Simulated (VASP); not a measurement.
# NaAl15HO24 (a cell with a defect) in VASP: a series of runs, part 2 of 2

VASP 6.6.1. Earlier steps stand in the parts before.

### 3 Single point, PBE, collinear spin

Contents of INCAR:

```
SYSTEM = NaAl15HO24
PREC = Accurate
ENCUT = 520
EDIFF = 1E-6
ISMEAR = -1
SIGMA = 0.01
LREAL = Auto
LASPH = .True.
NELM = 200
ALGO = Normal
ISIF = 2
LWAVE = .False.
LCHARG = .False.
ISPIN = 2
MAGMOM = 0 0 0 0 0 0 0 0 0 0 0 0 0 0 0 0.01 0 0.04 0.04 0.02 0 0.03 0.02 0.01 0.05 0.17 0.05 0.34 0.11 0.39 0.02 0.03 0.01 0.03 0.05 0.2 0.02 0.01 0.18 0.07 0
LORBIT = 11
NUPDOWN = 2.0
GGA = PE
NBANDS = 128
NELECT = 196.0
GGA_COMPAT = .False.
```

Contents of KPOINTS:

```
Automatic mesh
0
Gamma
  1 1 1
  0.25 0.25 0.25
```

Contents of POSCAR:

```
NaAl15HO24
1.0
    2.4039417622      1.3879164235      4.3742070937
   -4.8078835245      2.7758328471      8.7484141875
    0.0000000000     -5.5516656942      8.7484141875
Al Na O H
15 1 24 1
Direct
    0.6793878291      0.3355827083      0.3254571101
    0.1469360876      0.0761427263      0.0765124583
    0.3510512667      0.1771324469      0.1756035665
    0.6486074709      0.3194067031      0.8322056448
    0.8461359301      0.4246868736      0.9338074267
    0.1338438174      0.0655356653      0.5873654186
    0.3603412628      0.1670729456      0.6818560435
    0.6425788021      0.8337910645      0.3267733881
    0.8647103047      0.9248854890      0.4291103075
    0.1545888896      0.5696475322      0.0780605742
    0.3538055339      0.6827196613      0.1770912861
    0.6549552088      0.8219404753      0.8287053022
    0.8479056492      0.9254972266      0.9328164566
    0.1457588239      0.5712757089      0.5750197237
    0.3574845326      0.6758535937      0.6802953361
    0.8592483613      0.4445384368      0.4375360613
    0.4412196856      0.0326825408      0.3792057292
    0.9472226286      0.1270875050      0.2823409252
    0.0737541113      0.3747967786      0.2118816176
    0.7511482780      0.2219583102      0.0298534113
    0.3104386723      0.2587596020      0.4616224040
    0.5580171439      0.4737411170      0.1283038459
    0.4459689351      0.0257823711      0.8800481318
    0.9477573183      0.1237929204      0.7779121971
    0.0520563146      0.3719935353      0.7165035351
    0.7522296025      0.2082137443      0.5374549491
    0.2488531863      0.2756146050      0.9734628522
    0.4867594318      0.4748022576      0.6611812784
    0.4095483851      0.5320514599      0.3775691652
    0.9527785193      0.6610927609      0.2465881328
    0.0580574499      0.8816556058      0.2255116803
    0.7528874453      0.7223498111      0.0307534677
    0.2567058331      0.7762708691      0.4755901528
    0.5574145153      0.9763722758      0.1267732036
    0.4489306370      0.5287378657      0.8787389164
    0.9319786682      0.6228629616      0.7824631056
    0.0559075880      0.8690478306      0.7289788853
    0.7512812872      0.7209872938      0.5275519535
    0.2532234149      0.7822409594      0.9683460403
    0.5592315944      0.9617053739      0.6333305576
    0.4095553133      0.2081389232      0.3784662204
```

Potentials or basis: VASP PAW PBE potentials, release 64 (Al, Na_pv, O, H).

On the command line:

```bash
$ cat potpaw_PBE.64/Al/POTCAR potpaw_PBE.64/Na_pv/POTCAR potpaw_PBE.64/O/POTCAR potpaw_PBE.64/H/POTCAR > POTCAR
$ mpirun -np 1 vasp_std > vasp.out
```

It took 9.9 min on 1 thread of Intel Xeon 8259CL, shared host; peak memory 0.77 GiB.

The run converged. Its results:

```yaml
Free_energy: -299.1298 eV
Largest_force: 0.082 eV/Å
Net_moment: 2.00 μB per cell
Site_moments: Al -0.00, +0.00 (each value once); Na +0.01; O +0.00, +0.04, +0.01, +0.02, +0.15, +0.05, +0.31, +0.10, +0.36, +0.03, +0.18, +0.16, +0.07 (each value once); H +0.00 μB
Valence_electrons_inside_the_program's_atomic_spheres: Al 0.70, 0.71, 0.69 (each value once); Na 6.14; O 5.16, 5.15, 5.19, 5.17, 5.24, 5.14, 5.13, 5.11, 5.10, 5.18, 5.12 (each value once); H 0.72
```

Forces in eV/Å, atoms in the order of the input:
```
Al  -0.007  0.003 -0.001
Al   0.002  0.008 -0.014
Al   0.008  0.006  0.010
Al   0.012 -0.002 -0.013
Al   0.008  0.005  0.002
Al   0.005  0.002  0.002
Al  -0.020  0.005 -0.007
Al   0.000 -0.003 -0.010
Al  -0.003  0.004  0.003
Al  -0.006 -0.002 -0.007
Al  -0.002  0.014  0.006
Al  -0.002  0.005 -0.014
Al   0.004  0.001  0.010
Al   0.001  0.004 -0.006
Al  -0.004 -0.005  0.016
Na  -0.015 -0.003 -0.016
O   -0.003 -0.004 -0.002
O   -0.011 -0.011 -0.001
O    0.002  0.006  0.005
O    0.005 -0.006  0.002
O    0.021 -0.040  0.068
O    0.004 -0.007  0.006
O   -0.001 -0.006  0.005
O   -0.005 -0.013  0.007
O   -0.004  0.003  0.010
O   -0.001  0.006 -0.011
O   -0.001  0.000  0.001
O   -0.019 -0.023  0.002
O   -0.001 -0.008  0.003
O   -0.011  0.021  0.001
O    0.004  0.002 -0.001
O    0.005  0.000  0.006
O    0.004 -0.003  0.002
O    0.002  0.002 -0.003
O   -0.008  0.003 -0.004
O    0.001  0.005  0.002
O    0.002 -0.003 -0.003
O    0.002 -0.007 -0.001
O    0.002 -0.006  0.005
O    0.007  0.004 -0.006
H    0.025  0.044 -0.054
```

Caveat: the k points lie up to 1.22 Å⁻¹ apart; the cell carries a net charge on a neutralising background, which shifts energy and pressure; the cell is charged against a uniform background, so pressure and absolute levels hang on convention; the total moment is fixed, so each spin has its own Fermi level.

### 4 Single point, r2SCAN, collinear spin

Contents of POSCAR:

```
NaAl15HO24
1.0
    2.4039417622      1.3879164235      4.3742070937
   -4.8078835245      2.7758328471      8.7484141875
    0.0000000000     -5.5516656942      8.7484141875
Al Na O H
15 1 24 1
Direct
    0.6837530093      0.3329987889      0.3281771437
    0.1472950806      0.0753207787      0.0768550074
    0.3525267968      0.1763872574      0.1742240119
    0.6503942191      0.3202417756      0.8298464507
    0.8461671788      0.4253084435      0.9341911931
    0.1317232233      0.0645485472      0.5879694481
    0.3676152429      0.1660032852      0.6798014518
    0.6445675047      0.8298110512      0.3276822225
    0.8614655604      0.9243969742      0.4298642598
    0.1516351868      0.5695308408      0.0812788155
    0.3497570930      0.6803038975      0.1781966074
    0.6503402108      0.8212005919      0.8286509220
    0.8498451169      0.9229274844      0.9334923278
    0.1498491264      0.5697717914      0.5766975474
    0.3535758498      0.6722558556      0.6839604246
    0.8609231079      0.4398562641      0.4392292776
    0.4419185497      0.0317200228      0.3788073725
    0.9480347201      0.1257920415      0.2807881093
    0.0771338067      0.3724923410      0.2125169494
    0.7530558104      0.2207663544      0.0294132344
    0.3134678611      0.2589364754      0.4615328781
    0.5598701039      0.4717659060      0.1304087795
    0.4468284374      0.0243253605      0.8802790612
    0.9493152976      0.1223454947      0.7788359467
    0.0550537364      0.3707081681      0.7173015037
    0.7562830285      0.2069208124      0.5374172232
    0.2514782355      0.2745315174      0.9724308480
    0.4946524552      0.4754988269      0.6582755558
    0.4115330611      0.5318552364      0.3781822033
    0.9484865964      0.6566530209      0.2524271748
    0.0581352164      0.8803484028      0.2256059207
    0.7505896902      0.7213829446      0.0328361277
    0.2531167967      0.7769870500      0.4764620891
    0.5577956671      0.9754768651      0.1270472173
    0.4478525094      0.5270996847      0.8817189662
    0.9290267324      0.6237915801      0.7859300269
    0.0543920369      0.8677594952      0.7300524006
    0.7496624351      0.7202933777      0.5300003771
    0.2539837489      0.7800706266      0.9693143330
    0.5560234602      0.9619012718      0.6327485950
    0.4094628775      0.2085812312      0.3788983392
```

Contents of INCAR.step1:

```
SYSTEM = NaAl15HO24
ALGO = Normal
EDIFF = 1E-5
ENCUT = 580
GGA = PE
GGA_COMPAT = .False.
ISMEAR = -1
ISPIN = 2
LASPH = .True.
LCHARG = .False.
LREAL = Auto
LWAVE = .True.
MAGMOM = 0 0 0 0 0 0 0 0 0 0 0 0 0 0 0 0 0 0.01 0.01 0 0 0.01 0 0 0.02 0.01 0.02 0.23 0.09 0.29 0 0.02 0.01 0.02 0.02 0.1 0.01 0.01 0.11 0.01 0
NBANDS = 128
NELM = 200
NUPDOWN = 1.0
PREC = Accurate
SIGMA = 0.01
```

Contents of INCAR.step2:

```
SYSTEM = NaAl15HO24
ALGO = Normal
EDIFF = 1E-6
ENCUT = 580
GGA_COMPAT = .False.
ISIF = 2
ISMEAR = -1
ISPIN = 2
ISTART = 1
LASPH = .True.
LCHARG = .False.
LMIXTAU = .True.
LORBIT = 11
LREAL = Auto
LWAVE = .False.
MAGMOM = 0 0 0 0 0 0 0 0 0 0 0 0 0 0 0 0 0 0.01 0.01 0 0 0.01 0 0 0.02 0.01 0.02 0.23 0.09 0.29 0 0.02 0.01 0.02 0.02 0.1 0.01 0.01 0.11 0.01 0
METAGGA = R2SCAN
NBANDS = 128
NELM = 200
NUPDOWN = 1.0
PREC = Accurate
SIGMA = 0.01
```

KPOINTS is that of step 3.

On the command line:

```bash
$ cat potpaw_PBE.64/Al/POTCAR potpaw_PBE.64/Na_pv/POTCAR potpaw_PBE.64/O/POTCAR potpaw_PBE.64/H/POTCAR > POTCAR
$ cp INCAR.step1 INCAR
$ mpirun -np 1 vasp_std > vasp.out
$ cp INCAR.step2 INCAR
$ mpirun -np 1 vasp_std > vasp.out
```

Run time: 44 min. Hardware: 1 thread of Intel Xeon 8259CL, shared host; peak memory 1.1 GiB.

Results (log left out):

```yaml
Free_energy: -378.0811 eV
Pressure: -1.0 GPa
Largest_force: 0.348 eV/Å
Net_moment: 1.00 μB per cell
Site_moments: Al -0.00; Na +0.00; O +0.00, +0.01, +0.02, +0.21, +0.08, +0.27, +0.09, +0.10 (each value once); H +0.00 μB
Valence_electrons_inside_the_program's_atomic_spheres: Al 0.70, 0.71, 0.69, 0.68 (each value once); Na 6.15; O 5.19, 5.20, 5.24, 5.21, 5.28, 5.18, 5.22, 5.17, 5.23 (each value once); H 0.73
```

Forces in eV/Å, atoms in the order of the input:
```
Al   0.005 -0.047  0.059
Al  -0.030  0.013  0.047
Al  -0.024  0.003 -0.039
Al   0.025 -0.015  0.048
Al  -0.009 -0.022 -0.052
Al  -0.036 -0.002  0.023
Al  -0.010  0.038 -0.024
Al  -0.093 -0.020  0.092
Al   0.001  0.001 -0.031
Al   0.059  0.022 -0.050
Al   0.061  0.001  0.023
Al   0.004  0.041  0.046
Al  -0.026  0.028 -0.077
Al   0.032  0.006 -0.017
Al  -0.027 -0.001 -0.013
Na   0.032 -0.012 -0.125
O    0.063 -0.013 -0.018
O    0.068  0.045 -0.011
O   -0.020 -0.003 -0.043
O   -0.028  0.024 -0.011
O    0.286  0.107 -0.164
O   -0.061  0.026 -0.009
O    0.040  0.000 -0.011
O    0.033  0.020 -0.023
O   -0.032 -0.025 -0.004
O    0.021 -0.023 -0.040
O    0.019 -0.042  0.028
O   -0.114 -0.043  0.077
O   -0.024  0.023 -0.034
O    0.008  0.133  0.086
O   -0.004 -0.034 -0.029
O   -0.030  0.019  0.010
O    0.007 -0.009  0.004
O    0.006 -0.017  0.003
O    0.017 -0.002  0.004
O    0.041  0.011  0.009
O   -0.029 -0.011 -0.006
O   -0.010  0.027 -0.025
O    0.007 -0.114  0.017
O   -0.028  0.014  0.038
H   -0.201 -0.151  0.241
```

Stress tensor (GPa, compression positive):
```
-1.21 -0.44 -0.23
-0.44 -0.35  1.33
-0.23  1.33 -1.57
```

Caveat: the k points lie up to 1.22 Å⁻¹ apart; the PAW data sets were made with another functional, which shifts forces and pressure a little; the total moment is fixed, so each spin has its own Fermi level.
